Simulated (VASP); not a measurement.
# CdTe (P1) in VASP: single point with PBEsol

Aim: the single point of CdTe with PBEsol.

Program: VASP 6.6.1. These are calculated values, not measurements. Logs are shortened: lines on timing, memory, paths and dates and some standing lists are left out, and cuts for length are marked.

## Step 1: The cell of the first run

The typed cell holds 16 atoms: a = 9.308 Å, b = 9.308 Å, c = 9.308 Å, α = 60.00°, β = 60.00°, γ = 60.00°.

## Step 2: Single point, PBEsol

INCAR reads:

```
SYSTEM = CdTe
ALGO = Normal
EDIFF = 1E-6
ENCUT = 520
GGA = PS
ISIF = 2
ISMEAR = -1
LASPH = .TRUE.
LCHARG = .FALSE.
LREAL = Auto
LWAVE = .FALSE.
NBANDS = 86
NELM = 60
PREC = Accurate
SIGMA = 0.146
```

KPOINTS reads:

```
k-points
0
G
  2 2 2
  0 0 0
```

POSCAR reads:

```
CdTe
1.0
    0.0000000000      6.5819960000      6.5819960000
    6.5819960000      0.0000000000      6.5819960000
    6.5819960000      6.5819960000      0.0000000000
Cd Te
8 8
Direct
    0.0192010904     -0.0060490009     -0.0162443885
   -0.0055717901     -0.0012785635      0.5069908125
   -0.0118491412      0.5137710506      0.0074047447
   -0.0064574637      0.4955290158      0.4951937072
    0.4958530816     -0.0025832589      0.0164992504
    0.5055489247     -0.0162444644      0.5071210921
    0.4996561074      0.5122841916      0.0007278187
    0.4894009355      0.5177737878      0.4863494296
    0.1225707977      0.1279106672      0.1219158292
    0.1256555002      0.1243891671      0.6196384805
    0.1325075251      0.6189315521      0.1274087678
    0.1328434414      0.6256477518      0.6126310317
    0.6193064384      0.1131756233      0.1370976980
    0.6315729302      0.1298146489      0.6106932456
    0.6322841126      0.6142965599      0.1183412296
    0.6221153127      0.6261634769      0.6325934413
```

Potentials or basis: VASP PAW PBE potentials, release 64 (Cd, Te).

Command:

```bash
cat potpaw_PBE.64/Cd/POTCAR potpaw_PBE.64/Te/POTCAR > POTCAR
mpirun -np 1 vasp_std > vasp.out
```

OUTCAR:

```text
SYSTEM = CdTe
   EDIFF = 1E-6
   ENCUT = 520
   GGA = PS
   ISIF = 2
   ISMEAR = -1
   LASPH = .TRUE.
   LREAL = Auto
   NELM = 60
   PREC = Accurate

 ion  position               nearest neighbor table
   1  0.019  0.994  0.984-  10 2.77  11 2.85   9 2.86  13 3.04
   2  0.994  0.999  0.507-  14 2.76  10 2.81  12 2.84   9 2.93
   3  0.988  0.514  0.007-  15 2.71  11 2.81   9 2.93  12 3.00
   4  0.994  0.496  0.495-  11 2.80  10 2.82  16 2.83  12 2.94
   5  0.496  0.997  0.016-  13 2.73   9 2.84  15 2.92  14 3.08
   6  0.506  0.984  0.507-  16 2.72  13 2.81  14 2.86  10 2.89
[... 8 lines left out ...]
  15  0.632  0.614  0.118-   7 2.68   3 2.71   8 2.81   5 2.92
  16  0.622  0.626  0.633-   6 2.72   7 2.80   4 2.83   8 2.95

  LATTYP: Found a face centered cubic cell.
 ALAT       =    13.1639920000

  Lattice vectors:

 A1 = (   0.0000000000,   6.5819960000,   6.5819960000)
 A2 = (   6.5819960000,   0.0000000000,   6.5819960000)
 A3 = (   6.5819960000,   6.5819960000,   0.0000000000)

Analysis of symmetry for initial positions (statically):
=====================================================================
 Subroutine PRICEL returns:
 Original cell was already a primitive cell.

 Routine SETGRP: Setting up the symmetry group for a
 face centered cubic supercell.

 Subroutine GETGRP returns: Found  1 space group operations
 (whereof  1 operations were pure point group operations)
 out of a pool of 48 trial point group operations.

The static configuration has the point symmetry C_1 .

Analysis of symmetry for dynamics (positions and initial velocities):
=====================================================================
 Subroutine PRICEL returns:
 Original cell was already a primitive cell.

 Routine SETGRP: Setting up the symmetry group for a
 face centered cubic supercell.

 Subroutine GETGRP returns: Found  1 space group operations
 (whereof  1 operations were pure point group operations)
 out of a pool of 48 trial point group operations.

The dynamic configuration has the point symmetry C_1 .

 Subroutine INISYM returns: Found  1 space group operations
 (whereof  1 operations are pure point group operations),
 and found     1 'primitive' translations

----------------------------------------------------------------------------------------

                                     Primitive cell

  volume of cell :     570.2993

[... 104 lines left out ...]
   NFREE  =      0    steps in history (QN), initial steepest desc. (CG)
   ISIF   =      2    stress and relaxation
   ISYM   =      2    0-nonsym 1-usesym 2-fastsym
   POTIM  = 0.5000    time-step for ionic-motion
   TEBEG  =    0.0;   TEEND  =   0.0 temperature during run
   PSTRESS=    0.0 pullay stress
   NELECT =     144.0000    total number of electrons
   NUPDOWN=      -1.0000    fix difference up-down
   EMIN   =  10.00;   EMAX   =-10.00  energy-range for DOS
   EFERMI =   0.00;   METHOD = LEGACY
   ISMEAR =    -1;   SIGMA  =   0.15  broadening in eV -4-tet -1-fermi 0-gaus
   EFERMI_NEDOS =   21; number of points for ismear=-14 and -15
   IALGO  =     38    algorithm
   IMIX   =      4    mixing-type and parameters
     AMIX     =   0.40;   BMIX     =  1.00
     AMIX_MAG =   1.60;   BMIX_MAG =  1.00
  volume/ion in A,a.u.               =      35.64       240.54
  Fermi-wavevector in a.u.,A,eV,Ry     =   1.034732  1.955361 14.567365  1.070671
  Thomas-Fermi vector in A             =   2.169042
   LORBIT       =      0    0 simple, 1 ext, 2 COOP (PROOUT), +10 PAW based schemes
   GGA     = PS    functional components
   LHFCALC =     F    Hartree Fock is set to
   AEXX    =    0.0000 exact exchange contribution
   IVDW    =     0    specifies the selected vdW correction
   LEPSILON=     F    determine dielectric tensor
   LRPA    =     F    only Hartree local field effects (RPA)
 non-spin polarized calculation
  energy-cutoff  :      520.00
  volume of cell :      570.30
 maximum number of plane-waves:     15364
 NGX is ok and might be reduce to    70
   NGX = 35   NGY = 35   NGZ = 35

 number of electron     143.9999999 magnetization

 Free energy of the ion-electron system (eV)
  ---------------------------------------------------
  ext. energy  EPLUGINS =         0.00000000
  ---------------------------------------------------
  free energy    TOTEN  =       -42.82123704 eV

  energy without entropy =      -42.74314816  energy(sigma->0) =      -42.78219260

 E-fermi :   2.2326     XC(G=0):  -8.5646

 val. band max:        1.9022221190   @ k =   0.0000   0.0000   0.0000
 cond. band min:       2.3339211419   @ k =   0.0000   0.0000   0.0000
 fundamental gap:      0.4316990229
 Fermi energy:         2.2325859393

 k-point     1 :       0.0000    0.0000    0.0000
  band No.  band energies     occupation
      1      -9.3058      2.00000
      2      -9.0614      2.00000
      3      -8.9343      2.00000
      4      -8.8705      2.00000
      5      -8.7056      2.00000
      6      -8.5918      2.00000
[... 685 lines left out ...]
     83       6.3099      0.00000
     84       6.4187      0.00000
 [bands above 84 left out]

------------------------ aborting loop because EDIFF is reached ----------------------------------------

  FORCE on cell =-STRESS in cart. coord.  units (eV):
  Direction    XX          YY          ZZ          XY          YZ          ZX
  --------------------------------------------------------------------------------------
  -------------------------------------------------------------------------------------
  Total       -3.0396272     -2.4559335     -2.5782999      0.0618515      1.7396858     -0.5394447
  in kB       -8.5394141     -6.8996069     -7.2433783      0.1737632      4.8874077     -1.5154956
  external PRESSURE =      -7.5607998 kB  Pullay stress =       0.0000000 kB

 VOLUME and BASIS-vectors are now :
 -----------------------------------------------------------------------------
  energy-cutoff  :      520.00
  volume of cell :      570.30
      direct lattice vectors                 reciprocal lattice vectors
     0.000000000  6.581996000  6.581996000    -0.075964799  0.075964799  0.075964799
     6.581996000  0.000000000  6.581996000     0.075964799 -0.075964799  0.075964799
     6.581996000  6.581996000  0.000000000     0.075964799  0.075964799 -0.075964799

 POSITION                                       TOTAL-FORCE (eV/Angst)
 -----------------------------------------------------------------------------------
     13.01726      6.60146      6.66856         0.506609     -0.020973     -0.328125
      9.91059      9.88233     13.11890        -0.354551     -0.117255      0.122846
      3.43038      6.55274      9.88564        -0.815711      0.275260      0.336617
      6.52093      9.79886      9.80106         0.277856      0.255274      0.147554
      6.67359      3.37230      9.82870        -0.412567     -0.464081      0.022536
      9.81294      6.66539      9.80260         0.394476     -0.247206      0.389933
[... 8 lines left out ...]
      4.82222      4.94061      8.20499         0.829472     -0.033853      0.380412
      8.28513      8.25849      8.21617        -0.594138     -0.004431     -0.366585
 -----------------------------------------------------------------------------------
    total drift:                               -0.005249     -0.000486      0.007995

  FREE ENERGIE OF THE ION-ELECTRON SYSTEM (eV)
  ---------------------------------------------------
  free  energy   TOTEN  =       -42.8212370391 eV

  energy  without entropy=      -42.7431481600  energy(sigma->0) =      -42.78219260
```

stdout:

```text
POSCAR found type information on POSCAR CdTe
 POSCAR found :  2 types and      16 ions
 scaLAPACK will be used
 -----------------------------------------------------------------------------
|                                                                             |
|                                                                             |
|     You enforced a specific xc type in the INCAR file but a different       |
|     I HOPE YOU KNOW WHAT YOU ARE DOING!                                     |
|                                                                             |
 -----------------------------------------------------------------------------

 LDA part: xc-table for (Slater+PW92), standard interpolation
 POSCAR, INCAR and KPOINTS ok, starting setup
 FFT: planning ... GRIDC
 FFT: planning ... GRID_SOFT
 FFT: planning ... GRID
 WAVECAR not read
 entering main loop
```

It took 20 min on 1 thread of AMD EPYC 7R13, shared host; peak memory 0.77 GiB.

Results:

| Item | Value |
| --- | --- |
| Free energy | -42.8212 eV |
| Pressure | -0.8 GPa |
| Largest force | 0.982 eV/Å |
| Band gap on the k mesh | 0.43 eV |

Forces on the atoms (eV/Å):
```
Cd   0.507 -0.021 -0.328
Cd  -0.355 -0.117  0.123
Cd  -0.816  0.275  0.337
Cd   0.278  0.255  0.148
Cd  -0.413 -0.464  0.023
Cd   0.394 -0.247  0.390
Cd  -0.695 -0.016 -0.693
Cd  -0.233  0.679  0.047
Te   0.063 -0.005  0.017
Te  -0.107  0.081  0.141
Te   0.081 -0.304  0.022
Te   0.473 -0.192 -0.632
Te   0.005  0.112  0.792
Te   0.582  0.003 -0.398
Te   0.829 -0.034  0.380
Te  -0.594 -0.004 -0.367
```

Levels at points of the mesh, in eV from the valence-band top:
| k point | band 70 | band 71 | band 72 | band 73 | band 74 | band 75 |
| --- | --- | --- | --- | --- | --- | --- |
| (0.00, 0.00, 0.00) | -0.09 | -0.05 | 0.00 | 0.43 | 1.55 | 1.55 |
| (0.50, 0.00, 0.00) | -0.46 | -0.43 | -0.36 | 1.75 | 1.78 | 2.64 |
| (0.00, 0.50, 0.00) | -0.51 | -0.38 | -0.26 | 1.53 | 1.87 | 2.51 |
| (0.00, 0.00, 0.50) | -0.51 | -0.40 | -0.34 | 1.69 | 1.73 | 2.62 |
| (0.50, 0.50, 0.50) | -0.52 | -0.41 | -0.26 | 1.66 | 1.84 | 2.62 |
| (0.50, 0.50, 0.00) | -0.84 | -0.71 | -0.65 | 2.59 | 2.71 | 2.78 |
| (0.00, 0.50, 0.50) | -0.75 | -0.72 | -0.67 | 2.52 | 2.65 | 2.82 |
| (0.50, 0.00, 0.50) | -0.80 | -0.73 | -0.64 | 2.62 | 2.64 | 2.81 |

Caveat: the atoms stand as in a frame of molecular dynamics; semilocal functionals underestimate gaps, and a narrow one can read as zero; the PAW data sets were made with another functional, which shifts forces and pressure a little; spin-orbit coupling is left out, which moves the levels of the heavy elements.
